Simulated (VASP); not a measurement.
# Al2Zn (P-3m1) in VASP: notebook, part 2 of 2

VASP 6.6.1. Earlier steps stand in the parts before.

## Step 3: Single point, PBEsol (13.10 Å³/atom)

Contents of INCAR:

```
  PREC = Accurate
  ENCUT = 520
  EDIFF = 1E-6
  ISMEAR = 0
  SIGMA = 0.15
  LREAL = False
  LASPH = True
  NELM = 80
  ALGO = Normal
  ISIF = 2
  LWAVE = False
  LCHARG = False
  GGA = PS
  NBANDS = 16
```

Contents of KPOINTS:

```
regular mesh
0
Gamma
  18 18 6
```

Contents of POSCAR:

```
Al2Zn
1.0
    2.6369944809      0.0000000000      0.0000000000
   -1.3184972405      2.2837042101      0.0000000000
    0.0000000000      0.0000000000      6.5244515263
Al Zn
2 1
Direct
    0.3333333333      0.6666666667      0.3290843613
    0.6666666667      0.3333333333      0.6709156387
    0.0000000000      0.0000000000      0.0000000000
```

Potentials or basis: VASP PAW PBE potentials, release 64 (Al, Zn).

The run is started by

```sh
> cat potpaw_PBE.64/Al/POTCAR potpaw_PBE.64/Zn/POTCAR > POTCAR
> mpirun -np 1 vasp_std > vasp.out
```

OUTCAR:

```text
PREC = Accurate
   ENCUT = 520
   EDIFF = 1E-6
   ISMEAR = 0
   LREAL = False
   LASPH = True
   NELM = 80
   ISIF = 2
   GGA = PS

 ion  position               nearest neighbor table
   1  0.333  0.667  0.329-   3 2.63   3 2.63   3 2.63   2 2.70   2 2.70   2 2.70
   2  0.667  0.333  0.671-   3 2.63   3 2.63   3 2.63   1 2.70   1 2.70   1 2.70
   3  0.000  0.000  0.000-   1 2.63   2 2.63   2 2.63   1 2.63   2 2.63   1 2.63

  LATTYP: Found a hexagonal cell.
 ALAT       =     2.6369944809
 C/A-ratio  =     2.4741999172

  Lattice vectors:

 A1 = (   2.6369944809,   0.0000000000,   0.0000000000)
 A2 = (  -1.3184972405,   2.2837042101,   0.0000000000)
 A3 = (   0.0000000000,   0.0000000000,   6.5244515263)

Analysis of symmetry for initial positions (statically):
=====================================================================
 Subroutine PRICEL returns:
 Original cell was already a primitive cell.

 Routine SETGRP: Setting up the symmetry group for a
 hexagonal supercell.

 Subroutine GETGRP returns: Found 12 space group operations
 (whereof 12 operations were pure point group operations)
 out of a pool of 24 trial point group operations.

The static configuration has the point symmetry D_3d.

Analysis of symmetry for dynamics (positions and initial velocities):
=====================================================================
 Subroutine PRICEL returns:
 Original cell was already a primitive cell.

 Routine SETGRP: Setting up the symmetry group for a
 hexagonal supercell.

 Subroutine GETGRP returns: Found 12 space group operations
 (whereof 12 operations were pure point group operations)
 out of a pool of 24 trial point group operations.

The dynamic configuration has the point symmetry D_3d.

 Subroutine INISYM returns: Found 12 space group operations
 (whereof 12 operations are pure point group operations),
 and found     1 'primitive' translations

----------------------------------------------------------------------------------------
[... 117 lines left out ...]
  Fermi-wavevector in a.u.,A,eV,Ry     =   1.262025  2.384882 21.670097  1.592707
  Thomas-Fermi vector in A             =   2.395454
   LORBIT       =      0    0 simple, 1 ext, 2 COOP (PROOUT), +10 PAW based schemes
   GGA     = PS    functional components
   LHFCALC =     F    Hartree Fock is set to
   AEXX    =    0.0000 exact exchange contribution
   IVDW    =     0    specifies the selected vdW correction
   LEPSILON=     F    determine dielectric tensor
   LRPA    =     F    only Hartree local field effects (RPA)
 non-spin polarized calculation
 Gauss-broadening in eV      SIGMA  =   0.15
  energy-cutoff  :      520.00
  volume of cell :       39.29
 maximum number of plane-waves:      1086
   NGX =  9   NGY =  9   NGZ = 25

 number of electron      17.9999989 magnetization

 Free energy of the ion-electron system (eV)
  ---------------------------------------------------
  ext. energy  EPLUGINS =         0.00000000
  ---------------------------------------------------
  free energy    TOTEN  =        -9.27257724 eV

  energy without entropy =       -9.26271744  energy(sigma->0) =       -9.26764734

 E-fermi :   8.5312     XC(G=0): -11.5946

 val. band max:        8.5138515030   @ k =   0.3889   0.1667   0.1667
 cond. band min:       8.5406016990   @ k =   0.5000   0.0000   0.1667
 fundamental gap:      0.0267501961
 Fermi energy:         8.5311768798

 k-point     1 :       0.0000    0.0000    0.0000
  band No.  band energies     occupation
      1      -4.0362      2.00000
      2      -0.9949      2.00000
      3      -0.6275      2.00000
      4       0.3074      2.00000
      5       0.3074      2.00000
      6       0.5073      2.00000
[... 433 lines left out ...]
      3       0.2860      2.00000
      4       0.5278      2.00000
      5       0.8764      2.00000
      6       2.2550      2.00000
[... 8 lines left out ...]
     15      16.5707      0.00000
     16      16.5900      0.00000

 [... further k-points ...]

------------------------ aborting loop because EDIFF is reached ----------------------------------------

  FORCE on cell =-STRESS in cart. coord.  units (eV):
  Direction    XX          YY          ZZ          XY          YZ          ZX
  --------------------------------------------------------------------------------------
  -------------------------------------------------------------------------------------
  Total        5.6024089      5.6024089      5.1221106     -0.0000000     -0.0000000     -0.0000000
  in kB      228.4505997    228.4505997    208.8653741     -0.0000000     -0.0000000     -0.0000000
  external PRESSURE =     221.9221912 kB  Pullay stress =       0.0000000 kB

 VOLUME and BASIS-vectors are now :
 -----------------------------------------------------------------------------
  energy-cutoff  :      520.00
  volume of cell :       39.29
      direct lattice vectors                 reciprocal lattice vectors
     2.636994481  0.000000000  0.000000000     0.379219603  0.218942540  0.000000000
    -1.318497240  2.283704210  0.000000000     0.000000000  0.437885080  0.000000000
     0.000000000  0.000000000  6.524451526     0.000000000  0.000000000  0.153269588

 POSITION                                       TOTAL-FORCE (eV/Angst)
 -----------------------------------------------------------------------------------
     -0.00000      1.52247      2.14709        -0.000000      0.000000      0.059188
      1.31850      0.76123      4.37736         0.000000     -0.000000     -0.059188
      0.00000      0.00000      0.00000         0.000000     -0.000000      0.000000
 -----------------------------------------------------------------------------------
    total drift:                                0.000000      0.000000     -0.000000

  FREE ENERGIE OF THE ION-ELECTRON SYSTEM (eV)
  ---------------------------------------------------
  free  energy   TOTEN  =        -9.2725772439 eV

  energy  without entropy=       -9.2627174382  energy(sigma->0) =       -9.26764734
```

OSZICAR:

```text
N       E                     dE             d eps       ncg     rms          rms(c)
DAV:   1     0.582600991594E+02    0.58260E+02   -0.84462E+03  6512   0.130E+03
DAV:   2    -0.798000420417E+01   -0.66240E+02   -0.62565E+02  7032   0.228E+02
DAV:   3    -0.103051913137E+02   -0.23252E+01   -0.23084E+01  8392   0.418E+01
DAV:   4    -0.103294993784E+02   -0.24308E-01   -0.24304E-01  7592   0.398E+00
DAV:   5    -0.103300317951E+02   -0.53242E-03   -0.53241E-03  8608   0.627E-01    0.581E+00
DAV:   6    -0.945921967281E+01    0.87081E+00   -0.65119E+00  8320   0.679E+01    0.569E+00
DAV:   7    -0.929743280472E+01    0.16179E+00   -0.64775E-01  8080   0.182E+01    0.243E+00
DAV:   8    -0.927586571903E+01    0.21567E-01   -0.53890E-02  8224   0.367E+00    0.492E-01
DAV:   9    -0.927278340677E+01    0.30823E-02   -0.11095E-02  8272   0.299E+00    0.111E-01
DAV:  10    -0.927257858063E+01    0.20483E-03   -0.11325E-03  8440   0.805E-01    0.760E-02
DAV:  11    -0.927257969848E+01   -0.11179E-05   -0.84385E-05  8576   0.819E-02    0.297E-02
DAV:  12    -0.927257720873E+01    0.24898E-05   -0.65132E-06  8424   0.642E-02    0.102E-02
DAV:  13    -0.927257724392E+01   -0.35190E-07   -0.57155E-07  3864   0.848E-03
   1 F= -.92725772E+01 E0= -.92676473E+01  d E =-.985981E-02
```

Run time: 74 s. Hardware: 1 thread of AMD EPYC 7R13 (Zen 3), shared host; peak memory 0.22 GiB.

Results:

```
Free energy            : -9.2726 eV
Pressure               : 22.2 GPa
Largest force          : 0.059 eV/Å
Band gap on the k mesh : zero (bands 9 and 10 overlap by 3.79 eV)
```

Forces on the atoms (eV/Å):
```
Al   0.000  0.000  0.059
Al   0.000  0.000 -0.059
Zn   0.000  0.000  0.000
```

Levels at points of the mesh, in eV from the Fermi level:
```tsv
k point	band 5	band 6	band 7	band 8	band 9	band 10	band 11	band 12	band 13	band 14
(0.00, 0.00, 0.00)	-8.22	-8.02	-7.77	-7.77	0.90	1.97	12.92	12.92	13.59	13.59
(0.50, 0.00, 0.00)	-7.41	-5.47	-5.07	-2.95	-2.08	-1.18	-0.53	7.16	7.31	7.44
(0.00, 0.00, 0.50)	-8.22	-7.77	-7.77	-5.12	-3.77	7.82	9.45	13.30	13.30	13.48
(0.50, 0.00, 0.50)	-7.41	-5.23	-4.52	-4.37	-3.32	1.45	2.41	2.72	3.35	8.02
```

Caveat: the cell stands under pressure; the PAW data sets were made with another functional, which shifts forces and pressure a little.

## Step 4: Single point, PBEsol (13.10 Å³/atom)

Contents of INCAR:

```
  ALGO = Normal
  EDIFF = 1E-6
  ENCUT = 520
  GGA = PS
  ISIF = 2
  ISMEAR = 0
  LASPH = T
  LCHARG = F
  LREAL = F
  LWAVE = F
  NBANDS = 16
  NELM = 80
  PREC = Accurate
  SIGMA = 0.15
```

Contents of KPOINTS:

```
k-points
0
Gamma
  18 18 6
```

Contents of POSCAR:

```
Al2Zn
1.0
    2.5324932106      0.0000000000      0.0000000000
   -1.2662466053      2.1932034553      0.0000000000
    0.0000000000      0.0000000000      7.0740132851
Al Zn
2 1
Direct
    0.3333333333      0.6666666667      0.3290843613
    0.6666666667      0.3333333333      0.6709156387
    0.0000000000      0.0000000000      0.0000000000
```

The run is started by

```sh
> cat potpaw_PBE.64/Al/POTCAR potpaw_PBE.64/Zn/POTCAR > POTCAR
> mpirun -np 1 vasp_std > vasp.out
```

Wall time 72 s (1 thread of AMD EPYC 7R13 (Zen 3), shared host); peak memory 0.22 GiB.

It converged, with:

- Free energy: -9.0205 eV
- Pressure: 25.4 GPa
- Largest force: 0.086 eV/Å
- Band gap on the k mesh: zero (bands 9 and 10 overlap by 2.93 eV)

Forces on the atoms (eV/Å):
```
Al   0.000  0.000  0.086
Al   0.000  0.000 -0.086
Zn   0.000  0.000  0.000
```

Stress tensor (GPa, compression positive):
```
33.29  0.00  0.00
 0.00 33.29  0.00
 0.00  0.00  9.62
```

Levels at points of the mesh, in eV from the Fermi level:
```
           k point  band 6  band 7  band 8  band 9  band 10  band 11  band 12  band 13
(0.00, 0.00, 0.00)   -8.20   -7.62   -7.62   -0.94    -0.09    12.72    13.14    14.64
(0.50, 0.00, 0.00)   -4.89   -4.72   -2.86   -1.87    -1.04    -0.33     5.91     6.18
(0.00, 0.00, 0.50)   -7.62   -7.62   -5.77   -5.22     5.15     6.34    14.82    14.82
(0.50, 0.00, 0.50)   -4.90   -4.16   -3.87   -2.81     1.41     1.57     2.35     2.79
```

Caveat: the stress differs along the axes, from 10 to 33 GPa; the PAW data sets were made with another functional, which shifts forces and pressure a little.

## Step 5: Summary

| cell | gap on the mesh (eV) | pressure (GPa) | largest force (eV/Å) |
| --- | --- | --- | --- |
| a = 2.746, b = 2.746, c = 6.017 Å, angles 90.0, 90.0, 120.0°, 3 atoms | none | 23.4 | 0.07 |
| a = 2.637, b = 2.637, c = 6.524 Å, angles 90.0, 90.0, 120.0°, 3 atoms | none | 22.2 | 0.06 |
| a = 2.532, b = 2.532, c = 7.074 Å, angles 90.0, 90.0, 120.0°, 3 atoms | none | 25.4 | 0.09 |

Alike in all rows: task single point; level PBEsol; potentials or basis VASP PAW PBE potentials, release 64 (Al, Zn); no spin polarisation; k mesh 18 × 18 × 6; cutoff (eV) 520; smearing gaussian 0.15 eV.

Caveats: the PAW data sets were made with another functional, which shifts forces and pressure a little; the stress differs along the axes, from 20 to 30 GPa (at least some runs); the cell stands under pressure (at least some runs); the stress differs along the axes, from 10 to 33 GPa (at least some runs).

Absolute energies hang on the potentials; compare differences alone.

The gap in the log of VASP goes by the Fermi energy; the results here count the filled bands.